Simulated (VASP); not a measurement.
Crystal: TiHg.

```
Hg Ti
1.0
     3.00900    0.00000    0.00000
     0.00000    3.00900    0.00000
     0.00000    0.00000    4.04100
Hg Ti
1 1
Direct
  0.00000 0.00000 0.00000
  0.50000 0.50000 0.50000
```

* Program: VASP 6.6.1
* Task: relaxation of cell and atoms
* Functional: AM05
* Potentials or basis: VASP PAW PBE potentials, release 64 (Hg, Ti_sv)
* Cutoff: 600 eV
* k mesh: 7 × 7 × 5
* Occupations: methfessel-paxton, width 0.2 eV
* Spin: spin-orbit coupling, no magnetisation

At the start: pressure -3.2 GPa; volume 18.29 Å³/atom.

Problem. Where does the relaxation end?

Solution. Over 10 steps the energy falls by 5.1 meV/atom and the volume is 17.80 Å³/atom (-2.7 %); space group P4/mmm (No. 123, to 0.05 Å).

Step by step:
| step | energy change (eV) | largest force (eV/Å) | pressure (GPa) | volume (Å³) |
| --- | --- | --- | --- | --- |
| 1 | 0.0000 | 0.0000 | -3.16 | 36.59 |
| 2 | -0.0009 | 0.0000 | 3.38 | 34.71 |
| 3 | -0.0100 | 0.0000 | -0.02 | 35.60 |
| 4 | -0.0100 | 0.0000 | 0.06 | 35.59 |
| 5 | -0.0101 | 0.0000 | 0.07 | 35.58 |
| 6 | -0.0103 | 0.0000 | 0.06 | 35.58 |
| 7 | -0.0102 | 0.0000 | 0.09 | 35.56 |
| 8 | -0.0103 | 0.0000 | 0.07 | 35.57 |
| 9 | -0.0103 | 0.0000 | -0.17 | 35.64 |
| 10 | -0.0103 | 0.0000 | 0.00 | 35.59 |

Final structure:
```cif
data_structure
_symmetry_space_group_name_H-M 'P 1'
_symmetry_Int_Tables_number 1
_cell_length_a 2.9710
_cell_length_b 2.9710
_cell_length_c 4.0321
_cell_angle_alpha 90.000
_cell_angle_beta 90.000
_cell_angle_gamma 90.000
_cell_volume 35.59
loop_
_atom_site_label
_atom_site_type_symbol
_atom_site_fract_x
_atom_site_fract_y
_atom_site_fract_z
_atom_site_occupancy
Hg1 Hg 0.00000 0.00000 0.00000 1
Ti1 Ti 0.50000 0.50000 0.50000 1
```

Caveat: the PAW data sets were made with another functional, which shifts forces and pressure a little.

The AM05 cell relaxation with spin-orbit coupling behind this (2 atoms in its input) took 13 min of wall time on one MPI rank of Intel Xeon Platinum 8488C (Sapphire Rapids). The command was `mpirun -np 1 vasp_ncl > vasp.out`. The host was shared with other jobs, which can slow a run.
